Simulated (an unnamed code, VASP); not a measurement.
**NaH in two plane-wave programs**

Wanted: the spread between two codes on one cell, functional and k mesh. The cell comes out of the VASP series on this material, whose earlier steps may have relaxed, scaled or displaced it; both programs get it as it stands.

Program: the unnamed code. Level of theory: plane waves, with VASP 6.6.1 beside it; relaxation of cell and atoms at LDA. Results are calculated unless marked as measured.

### Step 1. Starting point

The structure is cubic, space group Fm-3m (No. 225). Conventional cell: a = 4.683 Å, b = 4.683 Å, c = 4.683 Å, α = 90.00°, β = 90.00°, γ = 90.00°. Na has 6 H at 2.34 Å nearest. H has 6 Na at 2.34 Å nearest. Farther neighbours are not listed.

Structure file:

```cif
data_structure
_symmetry_space_group_name_H-M 'P 1'
_symmetry_Int_Tables_number 1
_cell_length_a 3.3111
_cell_length_b 3.3111
_cell_length_c 3.3111
_cell_angle_alpha 60.000
_cell_angle_beta 60.000
_cell_angle_gamma 60.000
_cell_volume 25.67
loop_
_atom_site_label
_atom_site_type_symbol
_atom_site_fract_x
_atom_site_fract_y
_atom_site_fract_z
_atom_site_occupancy
Na1 Na 0.00000 0.00000 0.00000 1
H2 H 0.50000 0.50000 0.50000 1
```

### Step 2. The unnamed code: relaxation of cell and atoms, LDA

The unnamed code runs on its default PAW (the set named soft_2) files.

The relaxed volume is the usual yardstick between codes: its relative difference is about their pressure difference at one cell divided by the bulk modulus.

File input.yaml:

```yaml
crystal:
  lattice:
    - [0.0, 2.3413159268, 2.3413159268]
    - [2.3413159268, 0.0, 2.3413159268]
    - [2.3413159268, 2.3413159268, 0.0]
  atoms:
    - { symbol: Na, position: [0.0, 0.0, 0.0] }
    - { symbol: H, position: [0.5, 0.5, 0.5] }
hamiltonian:
  xc: lda
  pseudopotentials: { kind: paw }
kpoints:
  mp_grid: { grid: [8, 8, 8] }
scf:
  occupations: { method: gaussian, width: 0.03 }
relax:
  f_tol: 0.01
  max_steps: 60
  cell: { stress_tol: 0.05 }
output:
  forces: true
  stress: true
```

On the command line:

```sh
dft run input.yaml --threads 4 --pin off --max-ram 9216MiB --backend cpu --events-out ev --progress --plain --runs-dir out
```

Numbers of over 12 decimals in the logs are rounded to 6 here.

Log:

```text
Engine: dft, aarch64-unknown-linux-gnu
Pseudopotentials: kind: paw
Pseudopotential: Na, paw, valence charge 9, recommended cutoff 420 eV (normal), Na.paw
Pseudopotential: H, paw, valence charge 1, recommended cutoff 420 eV (normal), H.paw
Functional definition: SPW92
  exchange = slater_x
  correlation = pw_c
Crystal: 2 atoms, lattice volume = 25.669 Å³
Basis set: ecut = 420 eV, 531 PW (Γ)
Bands: 9, of which v1, the nominal top of the filled ones, is band 5 counted from 1 (4 counted from 0)
Symmetry: 48 space group operations
Space group: Fm-3m (ITA 225), of the structure as read, at distance tolerance 2.9e-5 Å
k-points: 29 of 512
Non-local potential: Na, projectors of the file, l = 0: 3, l = 1: 2, l = 2: 1
Non-local potential: H, projectors of the file, l = 0: 2, l = 1: 1
PAW form: soft (Blöchl's): semilocal exchange-correlation on the pseudo side does not see the compensation charge
PAW frozen core: Na, regenerated for the run's functional, and the local potential with it (the file was generated under x = pbe(κ = 0.804, μ = 0.219515), c = pbe(β = 0.066725))
PAW one-centre angular grid: Na, 110 points (default); XC on 64 Gauss nodes
PAW one-centre angular grid: H, 110 points (default); XC on 64 Gauss nodes
Initial density: superposition of atomic densities (neutral atoms: chi_scale 0, normalization atom), corrected by the library's trained network
Initial wavefunctions: pseudopotential atomic-orbital guess
Functional: x = slater, c = lda
SCF iter   1: F=—  HF=-1482.701130 eV  |F-HF|=—  |Δ(HF+E_count)|=         —  Δρ=1.26e-2  dr2=3.08e-2  ethr=1.77e-3  ⟨swp⟩=5.7  Hψ=1755  notcnv=0
preconditioner: auto → none  [insulator: Δε(μ)=3.384 eV  Ē_g=11.383 eV  σ=0.030 eV  W_gap=1.00  n_scr=8 (ndim 8)  ℏωp=10.4 eV  f_vac=0.000  D(μ)=0.00/eV (n_scr^D=0)  ε∞_Penn≈1.8]
SCF iter   2: F=—  HF=-1482.687734 eV  |F-HF|=—  |Δ(HF+E_count)|=   1.34e-2  Δρ=3.16e-3  dr2=2.28e-3  ethr=3.08e-4  ⟨swp⟩=2.0  Hψ=559  notcnv=0
SCF iter   3: F=—  HF=-1482.686871 eV  |F-HF|=—  |Δ(HF+E_count)|=   8.63e-4  Δρ=1.57e-4  dr2=2.85e-6  ethr=2.28e-5  ⟨swp⟩=2.1  Hψ=329  notcnv=0
SCF iter   4: F=—  HF=-1482.686869 eV  |F-HF|=—  |Δ(HF+E_count)|=   1.47e-6  Δρ=6.48e-5  dr2=2.86e-7  ethr=2.85e-8  ⟨swp⟩=2.1  Hψ=386  notcnv=0
iter 5 did not close the SCF: its close was put off for the readings that it lacked (scf_convergence_deferred on its scf_iter line)
SCF iter   5: F=-1482.686870 eV  HF=-1482.686870 eV  |F-HF|=7.20e-10  |Δ(HF+E_count)|=   3.15e-7  Δρ=7.68e-6  dr2=8.02e-9  ethr=2.86e-9  ⟨swp⟩=2.0  Hψ=293  notcnv=0
SCF iter   6: F=-1482.686870 eV  HF=-1482.686870 eV  |F-HF|=8.19e-12  |Δ(HF+E_count)|=   1.87e-9  Δρ=1.05e-6  dr2=8.33e-11  ethr=8.02e-11  ⟨swp⟩=1.1  Hψ=783  notcnv=0
SCF 1 converged in 6 iterations: F = -1482.686870 eV  dr2 = 8.33e-11
  greatest PAW one-centre occupation: 0.999 electrons in one spin orbital (limit 2), on the Na atom at site 0 (counted from 0), in its partial waves of l = 0
relax step   1: F+E_penalty+E_count = -1482.68686959 eV  Δ(F+E_penalty+E_count) = +0.000e0 eV  max|allowed force component| = 6.060e-31 eV/Å  Δτ_max = 0.0000 Å  P = +0.124 GPa  Ω = 25.669 Å³  (6 SCF iters, dr2 threshold 1.00e-7 eV, accepted)
[...]
relax step   2: F+E_penalty+E_count = -1482.68687004 eV  Δ(F+E_penalty+E_count) = -4.525e-7 eV  max|allowed force component| = 5.752e-32 eV/Å  Δτ_max = 0.0000 Å  P = +0.005 GPa  Ω = 25.779 Å³  energy of the carried Pulay correction = -4.385e-5 eV  (3 SCF iters, dr2 threshold 3.87e-8 eV, accepted)
[...]
relax step   3: F+E_penalty+E_count = -1482.68692137 eV  Δ(F+E_penalty+E_count) = -5.133e-5 eV  max|allowed force component| = 3.842e-31 eV/Å  Δτ_max = 0.0000 Å  P = +0.006 GPa  Ω = 25.779 Å³  stress off target by 6.12e-3 GPa  SCF on the basis re-selected at this cell (its energy is not comparable with the rows above)  (4 SCF iters)
basis re-selected at this cell: Δ(F+E_penalty+E_count) = -5.133e-5 eV, ΔP = +0.001 GPa vs the last step (what re-selecting the basis moved, of the pressure what is left beyond the Pulay correction that the steps carried, after the strain that the cell walked since its last selection, with what the two solves' SCF thresholds leave and, on support functions, any second-order correction that the steps lacked; it is no m [...]
SCF converged after 4 iterations
Free energy (F): -1482.686921 eV
Harris-Foulkes:  -1482.686921 eV  (|F-HF|=2.27e-13)
Internal energy: -1482.686921 eV  (E = F + TS)
E sigma→0 (E₀):  -1482.686921 eV
Fermi energy:    2.973400 eV
--- Per-component energies (eV) ---
  E_band       = -222.414657
  E_kinetic    = 133.917519
  E_local      = -1298.382264  (includes V_loc(G=0)·N_el)
  E_nonlocal   = 118.068173
  E_hartree    = 462.965121
  E_xc         = -47.050304
  E_vxc        = -61.261910  (∫ρ·V_xc dr)
  E_paw        = -244.994046  (= ΣΔE_a)
  E_vpaw       = -40.685358  (= ΣTr[D̂ρ^β])
  E_aug_tail   = -0.001090  (compensation charges beyond the density's cutoff)
  E_ewald      = -607.350918
  E_core_change = 0.140890  (= ΣΔE_core)
  E_smearing   = -0.000000  (= −TS)
  E_closure    = 0.000000  (closes the sum)
  Σ components = -1482.686921   (vs F -1482.686921, Δ=0.00e0)
--- Forces (eV/Å), atoms counted from 1 ---
  atom   1  Na    -0.00000000     0.00000000    -0.00000000
  atom   2  H      0.00000000    -0.00000000     0.00000000
  max |Σ_I F_I| component: 7.11e-31 eV/Å
--- Stress (GPa, compression-positive) ---
        0.006125       0.000000       0.000000
        0.000000       0.006125       0.000000
        0.000000       0.000000       0.006125
  P = ⅓ Tr σ = 0.0061 GPa (0.061 kbar)
--- Relaxed structure (2 steps of the walk, 2 accepted, 1 SCFs on fresh bases) ---
  F+E_penalty+E_count = -1482.68692137 eV   max|allowed force component| = 3.842e-31 eV/Å   (the final SCF, on the basis selected at the relaxed cell)
  cell:  # Å, volume = 25.7792 Å³
    - [0, 2.344659, 2.344659]
    - [2.344659, 0, 2.344659]
    - [2.344659, 2.344659, 0]
  atoms:
    - { symbol: Na, position: [0, 0, 0] }
    - { symbol: H, position: [0.5, 0.5, 0.5] }
```

The job ended after 1.1 s (4 threads of Arm Neoverse N1, shared host; peak memory 0.24 GiB).

### Step 3. VASP: relaxation of cell and atoms, LDA

The same cell, functional (in two slightly different forms), mesh and smearing now go to VASP, with its own data sets and cutoff.

Lines of VASP's logs that name or quote its potential files are left out.

File INCAR:

```
SYSTEM = NaH
PREC = Accurate
ENCUT = 450
EDIFF = 1E-06
NELM = 100
ISMEAR = 0
SIGMA = 0.03
LREAL = .FALSE.
ALGO = Normal
GGA = CA
NBANDS = 10
LORBIT = 11
LWAVE = .FALSE.
LCHARG = .FALSE.
KPAR = 4
IBRION = 2
NSW = 50
ISIF = 3
EDIFFG = -0.006
```

File POSCAR:

```
NaH
1.0
    0.0000000000      2.3413159268      2.3413159268
    2.3413159268      0.0000000000      2.3413159268
    2.3413159268      2.3413159268      0.0000000000
Na H
1 1
Direct
    0.0000000000      0.0000000000      0.0000000000
    0.5000000000      0.5000000000      0.5000000000
```

File KPOINTS:

```
Automatic mesh
0
Gamma
8 8 8
0 0 0
```

The projector-augmented-wave data sets are Na_pv and H (LDA family, release 64).

On the command line:

```sh
mpirun -np 4 vasp_std
```

Log:

```text
[banner, memory and clock lines left out]
running    4 mpi-ranks, on    1 nodes
 distrk:  each k-point on    1 cores,    4 groups
 distr:  one band on    1 cores,    1 groups

 POSCAR found type information on POSCAR NaH
 POSCAR found :  2 types and       2 ions
 LDA part: xc-table for (Slater(with rela. corr.)+CA(PZ))
 , standard interpolation
 POSCAR, INCAR and KPOINTS ok, starting setup
 FFT: planning ... GRIDC
 FFT: planning ... GRID_SOFT
 FFT: planning ... GRID
 WAVECAR not read
 entering main loop
       N       E                     dE             d eps       ncg     rms          rms(c)
DAV:   1     0.281094972348E+02    0.28109E+02   -0.43905E+03   588   0.752E+02
DAV:   2    -0.503179334210E+01   -0.33141E+02   -0.32722E+02   594   0.169E+02
DAV:   3    -0.582858397992E+01   -0.79679E+00   -0.79614E+00   722   0.280E+01
DAV:   4    -0.583278331087E+01   -0.41993E-02   -0.41991E-02   638   0.200E+00
DAV:   5    -0.583282153104E+01   -0.38220E-04   -0.38220E-04   666   0.192E-01    0.309E+00
DAV:   6    -0.550325045561E+01    0.32957E+00   -0.32057E-01   656   0.340E+00    0.144E+00
DAV:   7    -0.540624584390E+01    0.97005E-01   -0.30355E-01   640   0.233E+00    0.304E-01
DAV:   8    -0.540708038532E+01   -0.83454E-03   -0.68908E-03   664   0.108E+00    0.652E-02
DAV:   9    -0.540694557731E+01    0.13481E-03   -0.90948E-04   780   0.361E-01    0.218E-02
DAV:  10    -0.540692544001E+01    0.20137E-04   -0.62715E-05   650   0.509E-02    0.303E-03
DAV:  11    -0.540692590092E+01   -0.46091E-06   -0.17592E-06   632   0.865E-03
   1 F= -.54069259E+01 E0= -.54069259E+01  d E =-.540693E+01
 curvature:   0.00 expect dE= 0.000E+00 dE for cont linesearch  0.000E+00
 trial: gam= 0.00000 g(F)=  0.113E-61 g(S)=  0.524E-04 ort = 0.000E+00 (trialstep = 0.100E+01)
 search vector abs. value=  0.524E-04
 bond charge predicted
       N       E                     dE             d eps       ncg     rms          rms(c)
DAV:   1    -0.540710620015E+01   -0.18076E-03   -0.41091E-03   638   0.113E+00    0.769E-02
DAV:   2    -0.540700426681E+01    0.10193E-03   -0.97685E-05   638   0.179E-01    0.398E-02
DAV:   3    -0.540696738124E+01    0.36886E-04   -0.46325E-05   646   0.119E-01    0.365E-03
DAV:   4    -0.540696520717E+01    0.21741E-05   -0.17540E-06   356   0.239E-02    0.678E-04
DAV:   5    -0.540696511646E+01    0.90715E-07   -0.98808E-08   308   0.478E-03
   2 F= -.54069651E+01 E0= -.54069651E+01  d E =-.392155E-04
 trial-energy change:   -0.000039  1 .order   -0.000036   -0.000052   -0.000020
 step:   1.6066(harm=  1.6066)  dis= 0.00000  next Energy=    -5.406968 (dE=-0.421E-04)
 reached required accuracy - stopping structural energy minimisation
```

OUTCAR, selected parts (step 3):

```text
ion  position               nearest neighbor table
   1  0.000  0.000  0.000-
   2  0.500  0.500  0.500-

  LATTYP: Found a face centered cubic cell.
 ALAT       =     4.6826318536

 Subroutine GETGRP returns: Found 48 space group operations
 (whereof 48 operations were pure point group operations)

The static configuration has the point symmetry O_h .

 Found     29 irreducible k-points:

   k-points           NKPTS =     29   k-points in BZ     NKDIM =     29   number of bands    NBANDS=     10

   dimension x,y,z NGX =    24 NGY =   24 NGZ =   24
   dimension x,y,z NGXF=    48 NGYF=   48 NGZF=   48

   ENCUT  =  450.0 eV  33.07 Ry    5.75 a.u.   5.73  5.73  5.73*2*pi/ulx,y,z

   NELECT =       8.0000    total number of electrons

 k-points in reciprocal lattice and weights: Automatic mesh
   0.00000000  0.00000000  0.00000000       0.002
   0.12500000  0.00000000  0.00000000       0.016
   0.25000000  0.00000000  0.00000000       0.016
   0.37500000  0.00000000  0.00000000       0.016
   0.50000000  0.00000000  0.00000000       0.008
   0.12500000  0.12500000  0.00000000       0.012
   0.25000000  0.12500000  0.00000000       0.047
   0.37500000  0.12500000  0.00000000       0.047
   0.50000000  0.12500000  0.00000000       0.047
[...]
-0.37500000  0.50000000  0.12500000       0.023
  -0.25000000  0.50000000  0.25000000       0.012

 average (electrostatic) potential at core
       1 -47.3472       2 -33.7629

 E-fermi :  -0.6469

 k-point     1 :       0.0000    0.0000    0.0000
  band No.  band energies     occupation
      1     -22.9101      2.00000
      2     -22.9101      2.00000
      3     -22.9101      2.00000
      4      -4.9648      2.00000
      5      10.3790      0.00000
      6      15.0044      0.00000
      7      15.0044      0.00000
      8      15.0044      0.00000
      9      16.2586      0.00000
    ...

 k-point     2 :       0.1250    0.0000    0.0000
  band No.  band energies     occupation
      1     -22.9306      2.00000
      2     -22.9125      2.00000
      3     -22.9125      2.00000
      4      -4.6685      2.00000
      5       9.2919      0.00000
      6      12.4226      0.00000
      7      14.2711      0.00000
      8      14.2711      0.00000
      9      17.1244      0.00000
    ...

 k-point     3 :       0.2500    0.0000    0.0000
  band No.  band energies     occupation
      1     -22.9789      2.00000
      2     -22.9182      2.00000
      3     -22.9182      2.00000
      4      -3.8239      2.00000
      5       6.5627      0.00000
      6      11.0681      0.00000
      7      13.4553      0.00000
      8      13.4553      0.00000
      9      17.0793      0.00000
    ...

  Total       -0.0101599     -0.0101599     -0.0101599      0.0000000     -0.0000000      0.0000000
  in kB       -0.6353845     -0.6353845     -0.6353845      0.0000000     -0.0000000      0.0000000
  external PRESSURE =      -0.6353845 kB  Pullay stress =       0.0000000 kB

  energy-cutoff  :      450.00
  volume of cell :       25.62
      direct lattice vectors                 reciprocal lattice vectors
    -0.000000000  2.339796178  2.339796178    -0.213693827  0.213693827  0.213693827
     2.339796178  0.000000000  2.339796178     0.213693827 -0.213693827  0.213693827
     2.339796178  2.339796178  0.000000000     0.213693827  0.213693827 -0.213693827

 POSITION                                       TOTAL-FORCE (eV/Angst)
 -----------------------------------------------------------------------------------
      0.00000      0.00000      0.00000         0.000000      0.000000      0.000000
      2.33980      2.33980      2.33980         0.000000     -0.000000     -0.000000
 -----------------------------------------------------------------------------------
    total drift:                                0.000000     -0.000000     -0.000000

  FREE ENERGIE OF THE ION-ELECTRON SYSTEM (eV)
  ---------------------------------------------------
  free  energy   TOTEN  =        -5.4069651165 eV

  energy  without entropy=       -5.4069651165  energy(sigma->0) =       -5.40696512

 reached required accuracy - stopping structural energy minimisation

 total charge
# of ion       s       p       d       tot
------------------------------------------
    1        0.073   5.996   0.000   6.069
    2        0.503   0.001   0.000   0.504
--------------------------------------------------
tot          0.576   5.997   0.000   6.573

[... 3 further parts left out ...]
```

### Step 4. Comparison

Known differences besides the PAW data sets themselves: the two LDA forms differ slightly; both relaxations stop at a tolerance, which leaves soft axes loose, and VASP keeps its plane-wave basis; the data sets hold 10 valence electrons in the unnamed code (default PAW (the set named soft_2) files) and 8 in VASP; the cutoff is 420 eV in the unnamed code and 450 eV in VASP; the unnamed code makes its cores anew for this functional, VASP keeps those of its LDA data sets; the unnamed code adds a Pulay correction to the stress that steers its cell, VASP none. Total energies have different zeros and are not compared.

Compared:

| quantity | unnamed code | VASP | difference |
| --- | --- | --- | --- |
| volume (Å³) | 25.78 | 25.62 | +0.62 % |
| edge a after relaxation, in the typed setting (Å) | 3.316 | 3.309 | +0.21 % |

The walks stopped with 0.01 GPa left in the unnamed code and -0.06 GPa in VASP; each walk ends within a tolerance, so the volume difference is uncertain by about these residues over the bulk modulus, most in soft cells.

### Step 5. Summary of results

```yaml
difference_in_volume_relaxation_of_cell_and_atoms_lda: 0.62 %
```

In words: The difference in volume is 0.62 % (relaxation of cell and atoms, LDA), within the 1.2 % picked in this series as the mark of a large difference, as far as the stopping tolerances let one tell. How closely two codes agree says nothing of how well the functional describes the real material.

[Lines on the potential files, build, host, timing and source positions are cut from VASP's logs without a mark.]

[Logs are printed without paths, hosts, clocks, repeated set-up lines and the standing remarks that a program may print on its own settings, such as how far it seeks lower states.]

[Hosts, paths, dates, database ids (printed as entryN), source tags and the programs' standing remarks are cut or masked in the printed files.]
